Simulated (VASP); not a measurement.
# CrB2 (P6/mmm) in VASP: notebook, part 2 of 2

VASP 6.6.1. Earlier steps stand in the parts before.

**3. Single point, PBEsol, collinear spin, antiferromagnetic start**

Input file INCAR:

```
PREC = Accurate ; ENCUT = 500
EDIFF = 1E-6 ; ISMEAR = 1
SIGMA = 0.2 ; LREAL = False
LASPH = True ; NELM = 200
ALGO = Normal ; ISIF = 2
LWAVE = False ; LCHARG = False
ISPIN = 2 ; MAGMOM = 1.14 -1.14 0 0 0 0
LORBIT = 11 ; LMAXMIX = 4
GGA = PS ; NBANDS = 31
GGA_COMPAT = False
```

Input file KPOINTS:

```
Automatic mesh
0
Gamma
  15 15 6
```

Input file POSCAR:

```
CrB2
1.0
    2.9849325237      0.0000000000      0.0000000000
   -1.4924662619      2.5850273941      0.0000000000
    0.0000000000      0.0000000000      5.7556265010
Cr B
2 4
Direct
    0.0000000000      0.0000000000      0.0000000000
    0.0000000000      0.0000000000      0.5000000000
    0.3333333333      0.6666666667      0.2499987788
    0.6666666667      0.3333333333      0.2499987788
    0.3333333333      0.6666666667      0.7500012212
    0.6666666667      0.3333333333      0.7500012212
```

Potentials or basis: VASP PAW PBE potentials, release 64 (Cr_pv, B).

Started as:

```sh
> cat potpaw_PBE.64/Cr_pv/POTCAR potpaw_PBE.64/B/POTCAR > POTCAR
> mpirun -np 1 vasp_std > vasp.out
```

OUTCAR:

```text
PREC = Accurate
   ENCUT = 500
   EDIFF = 1E-6
   ISMEAR = 1
   LREAL = False
   LASPH = True
   NELM = 200
   ISIF = 2
   ISPIN = 2
   LORBIT = 11
   GGA = PS

 ion  position               nearest neighbor table
   1  0.000  0.000  0.000-   3 2.25   4 2.25   5 2.25   6 2.25   4 2.25   6 2.25   3 2.25   5 2.25
                             4 2.25   6 2.25   3 2.25   5 2.25   2 2.88   2 2.88
   2  0.000  0.000  0.500-   3 2.25   4 2.25   5 2.25   6 2.25   4 2.25   6 2.25   3 2.25   5 2.25
                             4 2.25   6 2.25   3 2.25   5 2.25   1 2.88   1 2.88
   3  0.333  0.667  0.250-   4 1.72   4 1.72   4 1.72   1 2.25   1 2.25   1 2.25   2 2.25   2 2.25
                             2 2.25
   4  0.667  0.333  0.250-   3 1.72   3 1.72   3 1.72   1 2.25   1 2.25   1 2.25   2 2.25   2 2.25
                             2 2.25
   5  0.333  0.667  0.750-   6 1.72   6 1.72   6 1.72   1 2.25   1 2.25   1 2.25   2 2.25   2 2.25
                             2 2.25
   6  0.667  0.333  0.750-   5 1.72   5 1.72   5 1.72   1 2.25   1 2.25   1 2.25   2 2.25   2 2.25
                             2 2.25
[... 7 lines left out ...]
 A1 = (   2.9849325237,   0.0000000000,   0.0000000000)
 A2 = (  -1.4924662619,   2.5850273941,   0.0000000000)
 A3 = (   0.0000000000,   0.0000000000,   5.7556265010)

Analysis of symmetry for initial positions (statically):
=====================================================================
 Subroutine PRICEL returns following result:

  LATTYP: Found a hexagonal cell.
 ALAT       =     2.9849325237
 C/A-ratio  =     0.9641133351
[... 12 lines left out ...]
 Subroutine GETGRP returns: Found 24 space group operations
 (whereof 24 operations were pure point group operations)
 out of a pool of 24 trial point group operations.

The static configuration has the point symmetry D_6h.

Analysis of symmetry for dynamics (positions and initial velocities):
=====================================================================
 Subroutine PRICEL returns following result:

  LATTYP: Found a hexagonal cell.
 ALAT       =     2.9849325237
 C/A-ratio  =     0.9641133351
[... 12 lines left out ...]
 Subroutine GETGRP returns: Found 24 space group operations
 (whereof 24 operations were pure point group operations)
 out of a pool of 24 trial point group operations.

The dynamic configuration has the point symmetry D_6h.

Analysis of structural, dynamic, and magnetic symmetry:
=====================================================================
 Subroutine PRICEL returns following result:

  LATTYP: Found a hexagonal cell.
 ALAT       =     2.9849325237
 C/A-ratio  =     0.9641133351
[... 12 lines left out ...]
 Subroutine GETGRP returns: Found 24 space group operations
 (whereof 24 operations were pure point group operations)
 out of a pool of 24 trial point group operations.

The overall configuration has the point symmetry D_6h.

 Subroutine INISYM returns: Found 24 space group operations
 (whereof 24 operations are pure point group operations),
 and found     2 'primitive' translations

----------------------------------------------------------------------------------------

                                     Primitive cell

  volume of cell :      22.2056

  direct lattice vectors                    reciprocal lattice vectors
     2.984932524  0.000000000  0.000000000     0.335015948  0.193421548  0.000000000
    -1.492466262  2.585027394  0.000000000     0.000000000  0.386843096  0.000000000
     0.000000000  0.000000000  2.877813251     0.000000000  0.000000000  0.347486064

  length of vectors
     2.984932524  2.984932524  2.877813251     0.386843096  0.386843096  0.347486064

  position of ions in fractional coordinates (direct lattice)
     0.000000000  0.000000000  0.000000000
     0.333333333  0.666666667  0.499997558
     0.666666667  0.333333333  0.499997558

  ion indices of the primitive-cell ions
   primitive index   ion index
                 1           1
                 2           3
[... 90 lines left out ...]
   IALGO  =     38    algorithm
   IMIX   =      4    mixing-type and parameters
     AMIX     =   0.40;   BMIX     =  1.00
     AMIX_MAG =   1.60;   BMIX_MAG =  1.00
  volume/ion in A,a.u.               =       7.40        49.95
  Fermi-wavevector in a.u.,A,eV,Ry     =   1.526435  2.884543 31.701615  2.330003
  Thomas-Fermi vector in A             =   2.634469
   LORBIT       =     11    0 simple, 1 ext, 2 COOP (PROOUT), +10 PAW based schemes
   GGA     = PS    functional components
   LHFCALC =     F    Hartree Fock is set to
   AEXX    =    0.0000 exact exchange contribution
   IVDW    =     0    specifies the selected vdW correction
   LEPSILON=     F    determine dielectric tensor
   LRPA    =     F    only Hartree local field effects (RPA)
 spin polarized calculation
 Methfessel and Paxton  Order N= 1 SIGMA  =   0.20
  energy-cutoff  :      500.00
  volume of cell :       44.41
 maximum number of plane-waves:      1161
 NGX is ok and might be reduce to    24
   NGX = 11   NGY = 11   NGZ = 21

 number of electron      35.9999977 magnetization       0.0000000

 Free energy of the ion-electron system (eV)
  ---------------------------------------------------
  ext. energy  EPLUGINS =         0.00000000
  ---------------------------------------------------
  free energy    TOTEN  =       -50.93348236 eV

  energy without entropy =      -50.92076282  energy(sigma->0) =      -50.92924251

 E-fermi :  11.1052     XC(G=0): -13.5968

 val. band max:       11.1025410664   @ k =   0.1333   0.1333   0.5000
 cond. band min:      11.1056000259   @ k =   0.0667  -0.0000   0.1667
 fundamental gap:      0.0030589595
 Fermi energy:        11.1051738383

 spin component 1

 k-point     1 :       0.0000    0.0000    0.0000
  band No.  band energies     occupation
      1     -33.0181      1.00000
      2     -32.6761      1.00000
      3     -32.6761      1.00000
      4     -31.8782      1.00000
      5     -31.4908      1.00000
      6     -31.4908      1.00000
[... 781 lines left out ...]
     29      19.0663      0.00000
     30      19.3479      0.00000

 [... further k-points ...]

 spin component 2

 k-point     1 :       0.0000    0.0000    0.0000
  band No.  band energies     occupation
      1     -33.0173      1.00000
      2     -32.6752      1.00000
      3     -32.6752      1.00000
      4     -31.8790      1.00000
      5     -31.4917      1.00000
      6     -31.4917      1.00000
[... 781 lines left out ...]
     29      19.0655      0.00000
     30      19.3479      0.00000

 [... further k-points ...]

 [bands above 30 left out]

------------------------ aborting loop because EDIFF is reached ----------------------------------------

  FORCE on cell =-STRESS in cart. coord.  units (eV):
  Direction    XX          YY          ZZ          XY          YZ          ZX
  --------------------------------------------------------------------------------------
  -------------------------------------------------------------------------------------
  Total        0.1240181      0.1240181      0.0213342     -0.0000000      0.0000000      0.0000000
  in kB        4.4740779      4.4740779      0.7696533     -0.0000000      0.0000000      0.0000000
  external PRESSURE =       3.2392697 kB  Pullay stress =       0.0000000 kB

 VOLUME and BASIS-vectors are now :
 -----------------------------------------------------------------------------
  energy-cutoff  :      500.00
  volume of cell :       44.41
      direct lattice vectors                 reciprocal lattice vectors
     2.984932524  0.000000000  0.000000000     0.335015948  0.193421548  0.000000000
    -1.492466262  2.585027394  0.000000000     0.000000000  0.386843096  0.000000000
     0.000000000  0.000000000  5.755626501     0.000000000  0.000000000  0.173743032

 POSITION                                       TOTAL-FORCE (eV/Angst)
 -----------------------------------------------------------------------------------
      0.00000      0.00000      0.00000        -0.000000     -0.000000      0.000000
      0.00000      0.00000      2.87781        -0.000000     -0.000000     -0.000000
     -0.00000      1.72335      1.43890        -0.000000     -0.000000      0.000000
      1.49247      0.86168      1.43890         0.000000      0.000000      0.000000
     -0.00000      1.72335      4.31673         0.000000     -0.000000      0.000000
      1.49247      0.86168      4.31673        -0.000000      0.000000      0.000000
 -----------------------------------------------------------------------------------
    total drift:                               -0.000000      0.000000      0.000000

  FREE ENERGIE OF THE ION-ELECTRON SYSTEM (eV)
  ---------------------------------------------------
  free  energy   TOTEN  =       -50.9334823626 eV

  energy  without entropy=      -50.9207628171  energy(sigma->0) =      -50.92924251

 total charge

# of ion       s       p       d       tot
------------------------------------------
    1        0.293   6.397   4.470  11.160
    2        0.293   6.397   4.470  11.160
    3        0.684   1.355   0.000   2.039
    4        0.684   1.355   0.000   2.039
    5        0.684   1.355   0.000   2.039
    6        0.684   1.355   0.000   2.039
--------------------------------------------------
tot          3.322  18.212   8.941  30.475

 magnetization (x)

# of ion       s       p       d       tot
------------------------------------------
    1        0.008   0.009   1.115   1.131
    2       -0.008  -0.009  -1.115  -1.131
    3        0.000   0.000   0.000   0.000
    4        0.000   0.000   0.000   0.000
    5        0.000   0.000   0.000   0.000
    6        0.000   0.000   0.000   0.000
--------------------------------------------------
tot          0.000   0.000   0.000   0.000
```

It took 7.9 min on 1 thread of Oxide Virtual Turin-like, shared host; peak memory 0.29 GiB.

Results:

```yaml
Free_energy: -50.9335 eV
Pressure: 0.3 GPa
Band_gap_on_the_k_mesh: zero (filled and empty bands overlap)
Net_moment: 0.00 μB per cell
Site_moments: Cr +1.13, -1.13; B +0.00 μB
Valence_electrons_inside_the_program's_atomic_spheres: Cr 11.16; B 2.04
```

Caveat: the antiferromagnetic order is the one typed at the start, and another may lie lower; the PAW data sets were made with another functional, which shifts forces and pressure a little.

The gap in the log of VASP goes by the Fermi energy; the results here count the filled bands.